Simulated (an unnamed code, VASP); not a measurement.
# Zn5Cd3S8 (Zn0.67Cd0.33S, hexagonal wurtzite type) in two plane-wave programs

Aim: how closely do two programs agree when they are given the same cell, functional and k mesh? The cell is invented: As first built, before any earlier steps moved the atoms or strained the cell (in the runner's words): 2x2x1 conventional cells of the ZnS type (16 atoms: 8 S, 5 Zn, 3 Cd); Zn/Cd share their sites, the best of 600 random draws by like-pair counts in two shells; start lattice by linear mixing of the end members' cells; atoms moved at random by 0.02 A. It may not be a known or stable phase. The cell is taken from a series of runs on this material, whose earlier steps may have relaxed, scaled, displaced or heated it; both programs get it as it stands.

Main program and level: unnamed code; plane waves, with VASP 6.6.1 beside it; HSE06.

### 1. Starting point

Symmetry: Cm, No. 8, monoclinic system. Conventional cell: a = 13.809 Å, b = 7.924 Å, c = 6.502 Å, α = 90.00°, β = 90.09°, γ = 90.00°. S has 2 Zn at 2.37 Å and 2 Cd at 2.55 Å nearest. Nearest to S lie 2 Zn at 2.34 to 2.35 Å and 2 Cd at 2.53 Å. Nearest to S lie 3 Zn at 2.41 Å and 1 Cd at 2.56 Å. S has 3 Zn at 2.37 to 2.38 Å and 1 Cd at 2.55 Å nearest. Nearest to S lie 2 Zn at 2.37 Å and 2 Cd at 2.54 to 2.56 Å. S has 3 Zn at 2.38 Å and 1 Cd at 2.55 Å nearest. It derives from ZnS. Farther neighbours and most contacts between anions are not listed.

Coordinates:

```cif
data_structure
_symmetry_space_group_name_H-M 'P 1'
_symmetry_Int_Tables_number 1
_cell_length_a 7.9606
_cell_length_b 7.9240
_cell_length_c 6.5023
_cell_angle_alpha 90.002
_cell_angle_beta 89.923
_cell_angle_gamma 119.847
_cell_volume 355.76
loop_
_atom_site_label
_atom_site_type_symbol
_atom_site_fract_x
_atom_site_fract_y
_atom_site_fract_z
_atom_site_occupancy
S1 S 0.18102 0.33964 0.39741 1
S2 S 0.35265 0.17321 0.86512 1
S3 S 0.16457 0.83138 0.40223 1
S4 S 0.35264 0.67765 0.86511 1
S5 S 0.65866 0.34193 0.36843 1
S6 S 0.81812 0.15815 0.89938 1
S7 S 0.65871 0.81498 0.36842 1
S8 S 0.81814 0.65817 0.87056 1
Zn9 Zn 0.33863 0.16814 0.50333 1
Zn10 Zn 0.33868 0.66875 0.50333 1
Zn11 Zn 0.66518 0.33554 0.00381 1
Zn12 Zn 0.66520 0.82787 0.00381 1
Zn13 Zn 0.82816 0.66317 0.50442 1
Cd14 Cd 0.17217 0.33519 0.00543 1
Cd15 Cd 0.16392 0.83107 0.00860 1
Cd16 Cd 0.82609 0.16218 0.50571 1
```

### 2. VASP: single point, HSE06

With cell and atoms fixed, the geometry can't cause a difference; cores, projectors, grids and the points listed under the comparison can.

Lines of VASP's logs that name or quote its potential files are left out.

The run reads the wave functions of an earlier VASP run, which isn't shown here.

INCAR reads:

```
SYSTEM = Zn5Cd3S8
PREC = Accurate
ENCUT = 400
EDIFF = 1E-06
NELM = 100
ISMEAR = -1
SIGMA = 0.01
LREAL = .FALSE.
ALGO = Normal
LHFCALC = .TRUE.
AEXX = 0.25
GGA = PE
HFSCREEN = 0.208
LASPH = .TRUE.
NBANDS = 89
PRECFOCK = Fast
LORBIT = 11
LWAVE = .FALSE.
LCHARG = .FALSE.
ISIF = 2
```

POSCAR reads:

```
Zn5Cd3S8
1.0
    7.9605600000      0.0211700000      0.0053700000
   -3.9619400000      6.8624500000     -0.0001200000
    0.0043800000      0.0024200000      6.5022700000
S Zn Cd
8 5 3
Direct
    0.1810200000      0.3396400000      0.3974100000
    0.3526500000      0.1732100000      0.8651200000
    0.1645700000      0.8313800000      0.4022300000
    0.3526400000      0.6776500000      0.8651100000
    0.6586600000      0.3419300000      0.3684300000
    0.8181200000      0.1581500000      0.8993800000
    0.6587100000      0.8149800000      0.3684200000
    0.8181400000      0.6581700000      0.8705600000
    0.3386300000      0.1681400000      0.5033300000
    0.3386800000      0.6687500000      0.5033300000
    0.6651800000      0.3355400000      0.0038100000
    0.6652000000      0.8278700000      0.0038100000
    0.8281600000      0.6631700000      0.5044200000
    0.1721700000      0.3351900000      0.0054300000
    0.1639200000      0.8310700000      0.0086000000
    0.8260900000      0.1621800000      0.5057100000
```

KPOINTS reads:

```
Automatic mesh
0
Gamma
1 1 2
0 0 0
```

PAW data sets: S, Zn and Cd (PBE family, release 64).

Launch:

```
$ export OMP_NUM_THREADS=4
$ mpirun -np 1 vasp_std
```

Numbers of over 12 decimals in the logs are rounded to 6 here.

Output:

```text
[banner, memory and clock lines left out]
running    1 mpi-ranks, on    1 nodes
 distrk:  each k-point on    1 cores,    1 groups
 distr:  one band on    1 cores,    1 groups
 Offloading initialized ...    1 GPUs detected
 POSCAR found type information on POSCAR S ZnCd
 POSCAR found :  3 types and      16 ions
 LDA part: xc-table for (Slater+PW92), standard interpolation
 found WAVECAR, reading the header
 POSCAR, INCAR and KPOINTS ok, starting setup
 FFT: planning ... GRIDC
 FFT: planning ... GRID_SOFT
 FFT: planning ... GRID
 reading WAVECAR
 the WAVECAR file was read successfully
 initial charge from wavefunction
 entering main loop
       N       E                     dE             d eps       ncg     rms          rms(c)
DAV:   1    -0.610317965267E+02   -0.61032E+02   -0.45862E+00   462   0.270E+01    0.461E+00
DAV:   2    -0.609946426748E+02    0.37154E-01   -0.16478E+00   439   0.125E+01    0.274E+00
DAV:   3    -0.610019132021E+02   -0.72705E-02   -0.17643E-01   432   0.280E+00    0.187E+00
DAV:   4    -0.610030216719E+02   -0.11085E-02   -0.18103E-02   400   0.911E-01    0.108E+00
DAV:   5    -0.610026217015E+02    0.39997E-03   -0.12173E-03   464   0.178E-01    0.614E-01
DAV:   6    -0.610024855486E+02    0.13615E-03   -0.25722E-04   391   0.862E-02    0.344E-01
DAV:   7    -0.610024321535E+02    0.53395E-04   -0.37400E-05   383   0.317E-02    0.194E-01
DAV:   8    -0.610024097657E+02    0.22388E-04   -0.92680E-06   344   0.198E-02    0.108E-01
DAV:   9    -0.610024004909E+02    0.92748E-05   -0.45364E-06   359   0.101E-02    0.602E-02
DAV:  10    -0.610023963054E+02    0.41855E-05   -0.12119E-06   231   0.568E-03    0.347E-02
DAV:  11    -0.610023941988E+02    0.21066E-05   -0.65151E-07   240   0.486E-03    0.203E-02
DAV:  12    -0.610023930613E+02    0.11375E-05   -0.27881E-07   223   0.469E-03    0.123E-02
DAV:  13    -0.610023924114E+02    0.64988E-06   -0.18910E-07   231   0.349E-03
   1 F= -.61002392E+02 E0= -.61002392E+02  d E =-.134186E-10
```

Parts of OUTCAR (step 2):

```text
ion  position               nearest neighbor table
   1  0.181  0.340  0.397-  10 2.37   9 2.37  16 2.55  14 2.55
   2  0.353  0.173  0.865-  11 2.34   9 2.35  14 2.53  15 2.53
   3  0.165  0.831  0.402-  10 2.41   9 2.41  13 2.41  15 2.56
   4  0.353  0.678  0.865-  12 2.34  10 2.35  14 2.53  15 2.53
   5  0.659  0.342  0.368-  11 2.37   9 2.38  13 2.38  16 2.55
   6  0.818  0.158  0.899-  12 2.37  11 2.37  14 2.54  16 2.56
   7  0.659  0.815  0.368-  12 2.37  10 2.38  13 2.38  16 2.55
   8  0.818  0.658  0.871-  12 2.38  11 2.38  13 2.38  15 2.55
   9  0.339  0.168  0.503-   2 2.35   1 2.37   5 2.38   3 2.41
  10  0.339  0.669  0.503-   4 2.35   1 2.37   7 2.38   3 2.41
  11  0.665  0.336  0.004-   2 2.34   6 2.37   5 2.37   8 2.38
  12  0.665  0.828  0.004-   4 2.34   6 2.37   7 2.37   8 2.38
  13  0.828  0.663  0.504-   5 2.38   7 2.38   8 2.38   3 2.41
  14  0.172  0.335  0.005-   2 2.53   4 2.53   6 2.54   1 2.55
  15  0.164  0.831  0.009-   4 2.53   2 2.53   8 2.55   3 2.56
  16  0.826  0.162  0.506-   5 2.55   7 2.55   1 2.55   6 2.56

  LATTYP: Found a base centered monoclinic cell.
 ALAT       =    18.9833865368
 B/A-ratio  =     0.4174189899
 C/A-ratio  =     0.8045275294
 COS(beta)  =    -0.9508323624

 Subroutine GETGRP returns: Found  1 space group operations
 (whereof  1 operations were pure point group operations)

The static configuration has the point symmetry C_1 .

 Found      2 irreducible k-points:

   k-points           NKPTS =      2   k-points in BZ     NKDIM =      2   number of bands    NBANDS=     89

   dimension x,y,z NGX =    54 NGY =   54 NGZ =   42
   dimension x,y,z NGXF=   108 NGYF=  108 NGZF=   84

   ENCUT  =  400.0 eV  29.40 Ry    5.42 a.u.  12.98 12.92 10.60*2*pi/ulx,y,z

   NELECT =     144.0000    total number of electrons

 k-points in reciprocal lattice and weights: Automatic mesh
   0.00000000  0.00000000  0.00000000       0.500
   0.00000000  0.00000000  0.50000000       0.500

  exchange ACFDT corr.  =         0.00000000  see jH, gK, PRB 81, 115126

 average (electrostatic) potential at core
       1 -85.0642       2 -84.9947       3 -85.1372       4 -84.9943       5 -85.0787
       6 -85.0598       7 -85.0782       8 -85.0761       9 -29.2219      10 -29.2216
      11 -29.1749      12 -29.1747      13 -29.2495      14 -32.6772      15 -32.7023
      16 -32.7326

 E-fermi :   1.1654

 k-point     1 :       0.0000    0.0000    0.0000
  band No.  band energies     occupation
    ...
     68       0.1710      2.00000
     69       0.2988      2.00000
     70       0.8827      2.00000
     71       0.9152      2.00000
     72       0.9257      2.00000
     73       3.7147      0.00000
     74       5.0265      0.00000
     75       5.6491      0.00000
     76       5.7515      0.00000
     77       5.8466      0.00000
    ...

 k-point     2 :       0.0000    0.0000    0.5000
  band No.  band energies     occupation
    ...
     68      -0.3298      2.00000
     69       0.3740      2.00000
     70       0.4154      2.00000
     71       0.4881      2.00000
     72       0.5822      2.00000
     73       5.1156      0.00000
     74       5.2348      0.00000
     75       5.4296      0.00000
     76       5.5208      0.00000
     77       5.5647      0.00000
    ...

  Total        4.8683146      5.1219171     -5.3739187     -0.2308457      0.0199164      0.0327048
  in kB       21.9247869     23.0669031    -24.2018095     -1.0396291      0.0896948      0.1472884
  external PRESSURE =       6.9299602 kB  Pullay stress =       0.0000000 kB

  energy-cutoff  :      400.00
  volume of cell :      355.76
      direct lattice vectors                 reciprocal lattice vectors
     7.960560000  0.021170000  0.005370000     0.125426805  0.072413418 -0.000111440
    -3.961940000  6.862450000 -0.000120000    -0.000386893  0.145497183 -0.000053890
     0.004380000  0.002420000  6.502270000    -0.000103593 -0.000057119  0.153792536

 POSITION                                       TOTAL-FORCE (eV/Angst)
 -----------------------------------------------------------------------------------
      0.09713      2.33556      2.58500        -0.012761     -0.007987     -0.093392
      2.12483      1.19820      5.62712        -0.038341     -0.039796     -0.308562
     -1.98205      5.70976      2.61619         0.000368      0.001001     -0.014781
      0.12619      4.65990      5.62699        -0.052416     -0.013150     -0.307586
      3.89021      2.36131      2.39913         0.020476      0.004178     -0.287219
      5.89005      1.10479      5.85239         0.012757      0.008512     -0.032110
      2.01641      5.60760      2.39901         0.013905      0.015438     -0.286453
      3.90904      4.53609      5.66493         0.007946      0.004245     -0.253495
      2.03173      1.16224      3.27459        -0.003502      0.031600      0.187353
      0.04874      4.59765      3.27453         0.026005     -0.019431      0.187357
      3.96583      2.31672      0.02831        -0.016652     -0.001710      0.179711
      2.01541      5.69531      0.02825        -0.010951     -0.014262      0.180061
      3.96739      4.56972      3.28424        -0.033055     -0.017818      0.182486
      0.04259      2.30388      0.03619         0.036224      0.021494      0.222795
     -1.98772      5.70667      0.05670         0.044461      0.025301      0.209289
      5.93581      1.13166      3.29268         0.005536      0.002385      0.234545
 -----------------------------------------------------------------------------------
    total drift:                               -0.003212     -0.001461     -0.013390

  FREE ENERGIE OF THE ION-ELECTRON SYSTEM (eV)
  ---------------------------------------------------
  free  energy   TOTEN  =       -61.0023924114 eV

  energy  without entropy=      -61.0023924114  energy(sigma->0) =      -61.00239241

 total charge
# of ion       s       p       d       tot
------------------------------------------
    1        1.288   2.493   0.000   3.781
    2        1.289   2.502   0.000   3.791
    3        1.287   2.481   0.000   3.768
    4        1.289   2.502   0.000   3.791
    5        1.288   2.494   0.000   3.782
    6        1.288   2.491   0.000   3.779
    7        1.288   2.494   0.000   3.782
    8        1.287   2.493   0.000   3.780
    9        0.445   0.433   9.839  10.716
   10        0.445   0.433   9.839  10.716
   11        0.452   0.442   9.839  10.734
   12        0.452   0.442   9.839  10.734
   13        0.442   0.420   9.836  10.699
   14        0.376   0.327   9.605  10.308
   15        0.376   0.319   9.604  10.300
   16        0.369   0.315   9.606  10.290
--------------------------------------------------
tot         13.662  23.081  78.008 114.751
```

The run ends at a pressure of 0.69 GPa, with forces up to 0.31 eV/Å.

### 3. The unnamed code: single point, HSE06

The unnamed code runs on its default PAW (the set named soft_2) files.

The same cell, functional, mesh and smearing now go to the unnamed code, which takes its cutoff from its data sets.

input.yaml reads:

```yaml
crystal:
  lattice:
    - [7.96056, 0.02117, 0.00537]
    - [-3.96194, 6.86245, -0.00012]
    - [0.00438, 0.00242, 6.50227]
  atoms:
    - { symbol: S, position: [0.18102, 0.33964, 0.39741] }
    - { symbol: S, position: [0.35265, 0.17321, 0.86512] }
    # ... one line an atom, as in the record's system
kpoints:
  mp_grid: { grid: [1, 1, 2] }
hamiltonian:
  xc: hse06
scf:
  occupations: { method: fermi_dirac, width: 0.01 }
output:
  forces: true
  eigenvalues: true
```

Launch:

```
$ dft run input.yaml --threads 32 --pin off --max-ram 92160MiB --backend cuda --events-out ev --progress --plain --runs-dir out --max-vram 78GiB
```

Output:

```text
exact exchange: scf.exx.singularity resolves to wigner_seitz, which cuts the screened interaction at the faces of the exchange supercell's Wigner-Seitz cell, so that each pair interacts once, at the shortest of its separations (the periodic images that this leaves out come, for a point-like exchange hole, to about 0.053 eV on a filled level). The cut falls within the interaction's reach, and what an exchange supercel [...]
Engine: dft, aarch64-unknown-linux-gnu
Pseudopotentials: kind: paw
Pseudopotential: S, paw, valence charge 6, recommended cutoff 420 eV (normal), S.paw
Pseudopotential: Zn, paw, valence charge 12, recommended cutoff 420 eV (normal), Zn.paw
Pseudopotential: Cd, paw, valence charge 20, recommended cutoff 420 eV (normal), Cd.paw
device memory: the entry about to start is reckoned to put 3.4 GiB on a device that reports 175.1 GiB free (of which the cap on the GPU budget leaves the run 78.0 GiB)
GPU FFT provider: cuFFT
GPU libraries: cuBLAS 13.8.1, cuFFT 12.4.0, cuSOLVER 12.3.2
GPU matrix products: emulated (plane waves: as basis.precision tells), large ones in fixed point in workspaces of 1.00 GiB
Crystal: 16 atoms, lattice volume = 355.757 Å³
Basis set: ecut = 420 eV, 6943 PW (Γ), exchange–correlation on 108×108×90 points (8 copies of the dense FFT grid, shifted against one another)
Bands: 101, of which v1, the nominal top of the filled ones, is band 84 counted from 1 (83 counted from 0)
k-points: 2
PAW frozen core: S, regenerated for the run's functional, and the local potential with it (the file was generated under x = pbe(κ = 0.804, μ = 0.219515), c = pbe(β = 0.066725))
PAW frozen core: Zn, regenerated for the run's functional, and the local potential with it (the file was generated under x = pbe(κ = 0.804, μ = 0.219515), c = pbe(β = 0.066725))
PAW frozen core: Cd, regenerated for the run's functional, and the local potential with it (the file was generated under x = pbe(κ = 0.804, μ = 0.219515), c = pbe(β = 0.066725))
GPU buffer pool allocated for 131220 grid points (all kernels)
GPU transforms: local potential and band sums: pruned to the plane-wave sphere, on 54×54×45
iter 5 solved again at ethr=1.00e-7 eV; its pass at ethr=1.30e-6 eV (dr2=1.68e-4 eV) is discarded
SCF 1 stopped early in 5 iterations: F = -48582.694506 eV  dr2 = 1.82e-4
device memory: the entry about to start is reckoned to put 4.3 GiB (of the 4.4 GiB reckoned in all, the device holds 0.1 GiB already) on a device that reports 175.1 GiB free (of which the cap on the GPU budget leaves the run 77.9 GiB)
GPU FFT provider: cuFFT
GPU libraries: cuBLAS 13.8.1, cuFFT 12.4.0, cuSOLVER 12.3.2
GPU matrix products: emulated (plane waves: as basis.precision tells), large ones in fixed point in workspaces of 1.00 GiB
GPU buffer pool allocated for 131220 grid points (all kernels)
GPU transforms: local potential and band sums: pruned to the plane-wave sphere, on 54×54×45
Exchange kernel: α = 0.2500, screened, ω = 0.2079 Å⁻¹, Wigner–Seitz truncation, v(0) = 809.5910 eV·Å³, q-mesh 1×1×2, nearest image of the exchange supercell L = 7.92 Å, pair-density grid 36×36×30, without the augmentation charges, whose exchange is taken in its separable form by FFT convolution over the k-point mesh (sized by the pseudopotential files, 48×48×45 at the most), smooth part of the exact exchange by density-matrix convolution in up to 1.54 GiB of GPU memory as planned if the GPU has room (build and FFT work areas not counted)
Frozen-core exchange: fock
SCF 2 stopped early in 7 iterations: F = -48599.453800 eV  dr2 = 4.80e-6
  Residual-converged pass: ⟨swp⟩=4.0  Hψ=657  notcnv=0  max |occ|·‖R‖ = 4.5e-6 eV (tolerance 6.7e-6 eV)  dr2=5.02e-6  dr2_onsite=1.11e-7  max |Δocc| = 0.0e0
hybrid outer 1: dexx = +7.856e-2 eV, tail = 2.85e-4 eV
GPU FFT provider: cuFFT
GPU libraries: cuBLAS 13.8.1, cuFFT 12.4.0, cuSOLVER 12.3.2
GPU matrix products: emulated (plane waves: as basis.precision tells), large ones in fixed point in workspaces of 1.00 GiB
GPU buffer pool allocated for 131220 grid points (all kernels)
GPU transforms: local potential and band sums: pruned to the plane-wave sphere, on 54×54×45
Exchange kernel: α = 0.2500, screened, ω = 0.2079 Å⁻¹, Wigner–Seitz truncation, v(0) = 809.5910 eV·Å³, q-mesh 1×1×2, nearest image of the exchange supercell L = 7.92 Å, pair-density grid 36×36×30, without the augmentation charges, whose exchange is taken in its separable form by FFT convolution over the k-point mesh (sized by the pseudopotential files, 48×48×45 at the most), smooth part of the exact exchange by density-matrix convolution in up to 1.54 GiB of GPU memory as planned if the GPU has room (build and FFT work areas not counted)
Frozen-core exchange: fock
  Residual-converged pass: ⟨swp⟩=2.0  Hψ=367  notcnv=0  max |occ|·‖R‖ = 1.2e-6 eV (tolerance 1.3e-6 eV)  dr2=1.16e-8  dr2_onsite=2.87e-9  max |Δocc| = 0.0e0
hybrid outer 2: dexx = +6.227e-6 eV, tail = 1.75e-7 eV, Δε = 3.63e-3 eV (about 1.10e-4 eV left of the loop's levels), ΔF = 4.66e-3 eV/Å (tail 7.85e-4)
hybrid SCF converged: 2 outer / 13 inner (+5 warm-up), last move |dexx| = 6.23e-6 eV, tail = 1.75e-7 eV
Stability not checked: this state was not tested for a lower state beside it, because the functional holds exact exchange (a hybrid, or Hartree-Fock), whose exchange loop this test does not read (fock_operator; see scf.lower_state_search)
Free energy (F): -48599.450731 eV
Frozen-core exchange: fock
Internal energy: -48599.450731 eV  (E = F + TS)
E sigma→0 (E₀):  -48599.450731 eV
Fermi energy:    6.709814 eV
--- Forces (eV/Å), atoms counted from 1 ---
  max |Σ_I F_I| component: 3.65e-4 eV/Å
--- Band table (eV) ---
```

Elapsed: 3.4 s, on 1 × NVIDIA GB200 (shared by up to 2 runs) with 32 threads of Arm Neoverse V2, shared host; peak memory 1.5 GiB.

### 4. Comparison

Known differences besides the potentials themselves: exact exchange at q = 0 is treated differently, which shows on coarse meshes; VASP keeps PBE cores, the unnamed code makes them for the functional; the data sets hold 168 valence electrons in the unnamed code (on its default PAW (the set named soft_2) files) and 144 in VASP; the cutoff is 420 eV in the unnamed code and 400 eV in VASP; VASP takes a coarser grid for exact exchange (PRECFOCK = Fast). Total energies have different zeros and are not compared.

Both answers:

```
              quantity  unnamed  VASP  difference
gap on the k mesh (eV)   2.768  2.789      -0.021
```

A gap on the mesh is an upper bound, since the band edges may lie between its points.

### 5. What came out

- difference in gap on the k mesh (single point, HSE06): -0.021 eV

The difference in gap on the k mesh is -0.021 eV (single point, HSE06), within the 0.08 eV picked in this series as the mark of a large difference. The data sets hold unlike numbers of valence electrons (168 in the unnamed code and 144 in VASP), so part of the differences may come from the potentials. How closely two codes agree says nothing of how well the functional describes the real material.

[Lines on the potential files, build, host, timing and source positions are cut from VASP's logs without a mark.]

[Logs are printed without paths, hosts, clocks, repeated set-up lines and the standing remarks that a program may print on its own settings, such as how far it seeks lower states.]

[Hosts, paths, dates, database ids (printed as entryN), source tags and the programs' standing remarks are cut or masked in the printed files.]

[VASP runs that did not converge can be left out without a line of their own.]
